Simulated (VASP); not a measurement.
# AlRh (Pm-3m) in VASP: a series of runs

Runs on AlRh. Level: PBEsol. Tasks: single point.

Program: VASP 6.6.1. These are calculated values, not measurements. Logs are shortened: lines on timing, memory, paths and dates and some standing lists are left out, and cuts for length are marked.

## Step 1: The structure

The structure is cubic, space group Pm-3m (No. 221). Conventional cell: a = 2.976 Å, b = 2.976 Å, c = 2.976 Å, α = 90.00°, β = 90.00°, γ = 90.00°. Al (site symmetry m-3m) has 8 Rh at 2.58 Å as nearest neighbours. Rh (site symmetry m-3m) is surrounded by 8 Al at 2.58 Å.

The cell comes from a database or a generator and needn't be the stable form of this composition.

## Step 2: Single point, PBEsol

Contents of INCAR:

```
SYSTEM = AlRh
PREC     = Accurate       ! precision mode
ENCUT    = 520            ! plane-wave cutoff, eV
EDIFF    = 1E-7           ! SCF threshold, eV
ISMEAR   = -1             ! smearing method
SIGMA    = 0.3            ! smearing width, eV
LREAL    = .FALSE.        ! projectors in reciprocal space
LASPH    = .TRUE.         ! aspherical terms in the spheres
NELM     = 80             ! most SCF steps
ALGO     = Normal         ! electronic algorithm
ISIF     = 2              ! what is computed and relaxed
LWAVE    = .FALSE.        ! write WAVECAR
LCHARG   = .FALSE.        ! write CHGCAR
GGA      = PS             ! functional
NBANDS   = 16             ! bands
```

Contents of KPOINTS:

```
regular mesh
0
G
  10 10 10
  0 0 0
```

Contents of POSCAR:

```
AlRh
1.0
    2.9762876633      0.0000000000      0.0000000000
    0.0000000000      2.9762876633      0.0000000000
    0.0000000000      0.0000000000      2.9762876633
Al Rh
1 1
Direct
    0.0000000000      0.0000000000      0.0000000000
    0.5000000000      0.5000000000      0.5000000000
```

Potentials or basis: VASP PAW PBE potentials, release 64 (Al, Rh_pv).

The run is started by

```bash
> cat potpaw_PBE.64/Al/POTCAR potpaw_PBE.64/Rh_pv/POTCAR > POTCAR
> mpirun -np 1 vasp_std > vasp.out
```

OUTCAR:

```text
SYSTEM = AlRh
   PREC = Accurate
   ENCUT = 520
   EDIFF = 1E-7
   ISMEAR = -1
   LREAL = .FALSE.
   LASPH = .TRUE.
   NELM = 80
   ISIF = 2
   GGA = PS

 ion  position               nearest neighbor table
   1  0.000  0.000  0.000-   2 2.58   2 2.58   2 2.58   2 2.58   2 2.58   2 2.58   2 2.58   2 2.58

   2  0.500  0.500  0.500-   1 2.58   1 2.58   1 2.58   1 2.58   1 2.58   1 2.58   1 2.58   1 2.58

  LATTYP: Found a simple cubic cell.
 ALAT       =     2.9762876633

  Lattice vectors:

 A1 = (   2.9762876633,   0.0000000000,   0.0000000000)
 A2 = (   0.0000000000,   2.9762876633,   0.0000000000)
 A3 = (   0.0000000000,   0.0000000000,   2.9762876633)

Analysis of symmetry for initial positions (statically):
=====================================================================
 Subroutine PRICEL returns:
 Original cell was already a primitive cell.

 Routine SETGRP: Setting up the symmetry group for a
 simple cubic supercell.

 Subroutine GETGRP returns: Found 48 space group operations
 (whereof 48 operations were pure point group operations)
 out of a pool of 48 trial point group operations.

The static configuration has the point symmetry O_h .

Analysis of symmetry for dynamics (positions and initial velocities):
=====================================================================
 Subroutine PRICEL returns:
 Original cell was already a primitive cell.

 Routine SETGRP: Setting up the symmetry group for a
 simple cubic supercell.

 Subroutine GETGRP returns: Found 48 space group operations
 (whereof 48 operations were pure point group operations)
 out of a pool of 48 trial point group operations.

The dynamic configuration has the point symmetry O_h .

 Subroutine INISYM returns: Found 48 space group operations
 (whereof 48 operations are pure point group operations),
 and found     1 'primitive' translations

----------------------------------------------------------------------------------------

                                     Primitive cell

  volume of cell :      26.3648

  direct lattice vectors                    reciprocal lattice vectors
     2.976287663  0.000000000  0.000000000     0.335989028  0.000000000  0.000000000
     0.000000000  2.976287663  0.000000000     0.000000000  0.335989028  0.000000000
     0.000000000  0.000000000  2.976287663     0.000000000  0.000000000  0.335989028

  length of vectors
     2.976287663  2.976287663  2.976287663     0.335989028  0.335989028  0.335989028

  position of ions in fractional coordinates (direct lattice)
     0.000000000  0.000000000  0.000000000
     0.500000000  0.500000000  0.500000000

  ion indices of the primitive-cell ions
   primitive index   ion index
                 1           1
                 2           2

----------------------------------------------------------------------------------------

 KPOINTS: regular mesh

Automatic generation of k-mesh.
 Grid dimensions read from file:
 generate k-points for:   10   10   10

 Generating k-lattice:

  Cartesian coordinates                     Fractional coordinates (reciprocal lattice)
     0.033598903  0.000000000  0.000000000     0.100000000  0.000000000  0.000000000
     0.000000000  0.033598903  0.000000000     0.000000000  0.100000000  0.000000000
     0.000000000  0.000000000  0.033598903     0.000000000  0.000000000  0.100000000

  Length of vectors
     0.033598903  0.033598903  0.033598903

  Shift w.r.t. Gamma in fractional coordinates (k-lattice)
     0.000000000  0.000000000  0.000000000

 Subroutine IBZKPT returns following result:
 ===========================================

 Found     56 irreducible k-points:

 Following reciprocal coordinates:
            Coordinates               Weight
  0.000000  0.000000  0.000000      1.000000
  0.100000  0.000000  0.000000      6.000000
  0.200000  0.000000  0.000000      6.000000
  0.300000  0.000000  0.000000      6.000000
  0.400000  0.000000  0.000000      6.000000
  0.500000  0.000000  0.000000      3.000000
[... 16 lines left out ...]
  0.200000  0.100000  0.100000     24.000000
  0.300000  0.100000  0.100000     24.000000
 [... further k-points ...]
   k-points           NKPTS =     56   k-points in BZ     NKDIM =     56   number of bands    NBANDS=     16
   number of dos      NEDOS =    301   number of ions     NIONS =      2
   total plane-waves  NPLWV =  13824
   dimension x,y,z NGX =    24 NGY =   24 NGZ =   24
   dimension x,y,z NGXF=    48 NGYF=   48 NGZF=   48
   ions per type =               1   1
   NGX,Y,Z   is equivalent  to a cutoff of  13.41, 13.41, 13.41 a.u.
   NGXF,Y,Z  is equivalent  to a cutoff of  26.81, 26.81, 26.81 a.u.
 SYSTEM =  AlRh
   PREC   = accura    normal or accurate (medium, high low for compatibility)
   ISTART =      0    job   : 0-new  1-cont  2-samecut
   ICHARG =      2    charge: 1-file 2-atom 10-const
   ISPIN  =      1    spin polarized calculation?
   LNONCOLLINEAR =      F non collinear calculations
   LSORBIT =      F    spin-orbit coupling
   LASPH  =      T    aspherical Exc in radial PAW
   ENCUT  =  520.0 eV  38.22 Ry    6.18 a.u.   5.53  5.53  5.53*2*pi/ulx,y,z
   NELM   =     80;   NELMIN=  2; NELMDL= -5     # of ELM steps
   EDIFF  = 0.1E-06   stopping-criterion for ELM
   LREAL  =      F    real-space projection
   EDIFFG = 0.1E-05   stopping-criterion for IOM
   NSW    =      0    number of steps for IOM
   IBRION =     -1    ionic relax: 0-MD 1-quasi-New 2-CG
   NFREE  =      0    steps in history (QN), initial steepest desc. (CG)
   ISIF   =      2    stress and relaxation
   ISYM   =      2    0-nonsym 1-usesym 2-fastsym
   POTIM  = 0.5000    time-step for ionic-motion
   TEBEG  =    0.0;   TEEND  =   0.0 temperature during run
   PSTRESS=    0.0 pullay stress
   NELECT =      18.0000    total number of electrons
   NUPDOWN=      -1.0000    fix difference up-down
   EMIN   =  10.00;   EMAX   =-10.00  energy-range for DOS
   EFERMI =   0.00;   METHOD = LEGACY
   ISMEAR =    -1;   SIGMA  =   0.30  broadening in eV -4-tet -1-fermi 0-gaus
   EFERMI_NEDOS =   21; number of points for ismear=-14 and -15
   IALGO  =     38    algorithm
   IMIX   =      4    mixing-type and parameters
     AMIX     =   0.40;   BMIX     =  1.00
     AMIX_MAG =   1.60;   BMIX_MAG =  1.00
  volume/ion in A,a.u.               =      13.18        88.96
  Fermi-wavevector in a.u.,A,eV,Ry     =   1.441531  2.724099 28.273079  2.078013
  Thomas-Fermi vector in A             =   2.560153
   LORBIT       =      0    0 simple, 1 ext, 2 COOP (PROOUT), +10 PAW based schemes
   GGA     = PS    functional components
   LHFCALC =     F    Hartree Fock is set to
   AEXX    =    0.0000 exact exchange contribution
   IVDW    =     0    specifies the selected vdW correction
   LEPSILON=     F    determine dielectric tensor
   LRPA    =     F    only Hartree local field effects (RPA)
 non-spin polarized calculation
  energy-cutoff  :      520.00
  volume of cell :       26.36
 maximum number of plane-waves:       739
 NGX is ok and might be reduce to    24
   NGX = 11   NGY = 11   NGZ = 11

 number of electron      17.9999996 magnetization

 Free energy of the ion-electron system (eV)
  ---------------------------------------------------
  ext. energy  EPLUGINS =         0.00000000
  ---------------------------------------------------
  free energy    TOTEN  =       -14.49725388 eV

  energy without entropy =      -14.31416734  energy(sigma->0) =      -14.40571061

 E-fermi :  11.4104     XC(G=0): -12.7713

 val. band max:       11.3426867868   @ k =   0.5000   0.5000   0.2000
 cond. band min:      11.4349476741   @ k =   0.5000   0.4000   0.1000
 fundamental gap:      0.0922608873
 Fermi energy:        11.4103685710

 k-point     1 :       0.0000    0.0000    0.0000
  band No.  band energies     occupation
      1     -35.1099      2.00000
      2     -35.1099      2.00000
      3     -35.1099      2.00000
      4       0.6989      2.00000
      5       6.5759      2.00000
      6       6.5759      2.00000
[... 8 lines left out ...]
     15      25.4321      0.00000
     16      30.8502      0.00000

 k-point     2 :       0.1000    0.0000    0.0000
  band No.  band energies     occupation
      1     -35.1244      2.00000
      2     -35.1087      2.00000
      3     -35.1087      2.00000
      4       0.8887      2.00000
      5       6.6354      2.00000
      6       6.6393      2.00000
[... 8 lines left out ...]
     15      26.0627      0.00000
     16      29.8109      0.00000

 k-point     3 :       0.2000    0.0000    0.0000
  band No.  band energies     occupation
      1     -35.1621      2.00000
      2     -35.1056      2.00000
      3     -35.1056      2.00000
      4       1.4428      2.00000
      5       6.7368      2.00000
      6       6.7974      2.00000
[... 8 lines left out ...]
     15      27.9508      0.00000
     16      27.9749      0.00000

 k-point     4 :       0.3000    0.0000    0.0000
  band No.  band energies     occupation
      1     -35.2085      2.00000
      2     -35.1017      2.00000
      3     -35.1017      2.00000
      4       2.3161      2.00000
      5       6.5796      2.00000
      6       7.0114      2.00000
[... 8 lines left out ...]
     15      26.0087      0.00000
     16      26.0087      0.00000
[... 324 lines left out ...]
 k-point    22 :       0.1000    0.1000    0.1000
  band No.  band energies     occupation
      1     -35.1229      2.00000
      2     -35.1214      2.00000
      3     -35.1214      2.00000
      4       1.2603      2.00000
      5       6.7688      2.00000
      6       6.7688      2.00000
[... 8 lines left out ...]
     15      27.0427      0.00000
     16      28.8306      0.00000

 k-point    23 :       0.2000    0.1000    0.1000
  band No.  band energies     occupation
      1     -35.1594      2.00000
      2     -35.1190      2.00000
      3     -35.1182      2.00000
      4       1.7966      2.00000
      5       6.8943      2.00000
      6       6.9254      2.00000
[... 8 lines left out ...]
     15      26.6970      0.00000
     16      27.4021      0.00000

 k-point    24 :       0.3000    0.1000    0.1000
  band No.  band energies     occupation
      1     -35.2055      2.00000
      2     -35.1150      2.00000
      3     -35.1142      2.00000
      4       2.6361      2.00000
      5       6.7088      2.00000
      6       7.1421      2.00000
[... 8 lines left out ...]
     15      25.0526      0.00000
     16      25.9361      0.00000

 [... further k-points ...]
[... 5 lines left out ...]
  --------------------------------------------------------------------------------------
  -------------------------------------------------------------------------------------
  Total        0.0154986      0.0154986      0.0154986      0.0000000     -0.0000000      0.0000000
  in kB        0.9418413      0.9418413      0.9418413      0.0000000     -0.0000000      0.0000000
  external PRESSURE =       0.9418413 kB  Pullay stress =       0.0000000 kB

 VOLUME and BASIS-vectors are now :
 -----------------------------------------------------------------------------
  energy-cutoff  :      520.00
  volume of cell :       26.36
      direct lattice vectors                 reciprocal lattice vectors
     2.976287663  0.000000000  0.000000000     0.335989028  0.000000000  0.000000000
     0.000000000  2.976287663  0.000000000     0.000000000  0.335989028  0.000000000
     0.000000000  0.000000000  2.976287663     0.000000000  0.000000000  0.335989028

 POSITION                                       TOTAL-FORCE (eV/Angst)
 -----------------------------------------------------------------------------------
      0.00000      0.00000      0.00000         0.000000      0.000000      0.000000
      1.48814      1.48814      1.48814         0.000000      0.000000      0.000000
 -----------------------------------------------------------------------------------
    total drift:                                0.000000     -0.000000     -0.000000

  FREE ENERGIE OF THE ION-ELECTRON SYSTEM (eV)
  ---------------------------------------------------
  free  energy   TOTEN  =       -14.4972538761 eV

  energy  without entropy=      -14.3141673416  energy(sigma->0) =      -14.40571061
```

Run time: 8.5 s. Hardware: 1 thread of Intel Xeon Platinum 8488C (Sapphire Rapids), shared host; peak memory 0.15 GiB.

Results:

| Property | Result |
| --- | --- |
| Free energy | -14.4973 eV |
| Pressure | 0.1 GPa |
| Band gap on the k mesh | none (metal or under the smearing width) |

Levels at points of the mesh, in eV from the Fermi level:
```tsv
k point	band 7	band 8	band 9	band 10	band 11	band 12
(0.00, 0.00, 0.00)	-1.54	-1.54	-1.54	5.20	5.20	5.20
(0.50, 0.00, 0.00)	-3.06	-3.06	-1.33	0.46	6.81	10.11
(0.50, 0.50, 0.00)	-2.70	-2.39	-2.39	-0.37	3.62	4.60
(0.50, 0.50, 0.50)	-0.29	-0.29	1.95	2.98	2.98	2.98
```

Caveat: the PAW data sets were made with another functional, which shifts forces and pressure a little.

## Step 3: Single point, PBEsol

Contents of INCAR:

```
SYSTEM = AlRh
  PREC = Accurate
  ENCUT = 520
  EDIFF = 1E-6
  ISMEAR = -1
  SIGMA = 0.3
  LREAL = .FALSE.
  LASPH = .TRUE.
  NELM = 80
  ALGO = Normal
  ISIF = 2
  LWAVE = .FALSE.
  LCHARG = .FALSE.
  GGA = PS
  NBANDS = 16
```

KPOINTS is that of step 2.

Contents of POSCAR:

```
AlRh
1.0
    2.9773220000      0.0000000000      0.0000000000
    0.0000000000      2.9773220000      0.0000000000
    0.0000000000      0.0000000000      2.9773220000
Al Rh
1 1
Direct
    0.0000000000      0.0000000000      0.0000000000
    0.5000000000      0.5000000000      0.5000000000
```

Potentials or basis: VASP PAW PBE potentials, release 64 (Al, Rh_pv).

The run is started by

```bash
> cat potpaw_PBE.64/Al/POTCAR potpaw_PBE.64/Rh_pv/POTCAR > POTCAR
> mpirun -np 1 vasp_std > vasp.out
```

Run time: 7.7 s. Hardware: 1 thread of Intel Xeon Platinum 8488C (Sapphire Rapids), shared host; peak memory 0.15 GiB.

Results (log left out):

* Free energy: -14.4973 eV
* Pressure: -0.1 GPa
* Band gap on the k mesh: none (metal or under the smearing width)

Levels at points of the mesh, in eV from the Fermi level:
```
           k point  band 7  band 8  band 9  band 10  band 11  band 12
(0.00, 0.00, 0.00)   -1.54   -1.54   -1.54     5.20     5.20     5.20
(0.50, 0.00, 0.00)   -3.05   -3.05   -1.33     0.46     6.82    10.10
(0.50, 0.50, 0.00)   -2.69   -2.39   -2.39    -0.37     3.62     4.59
(0.50, 0.50, 0.50)   -0.29   -0.29    1.94     2.98     2.98     2.98
```

Caveat: the PAW data sets were made with another functional, which shifts forces and pressure a little.
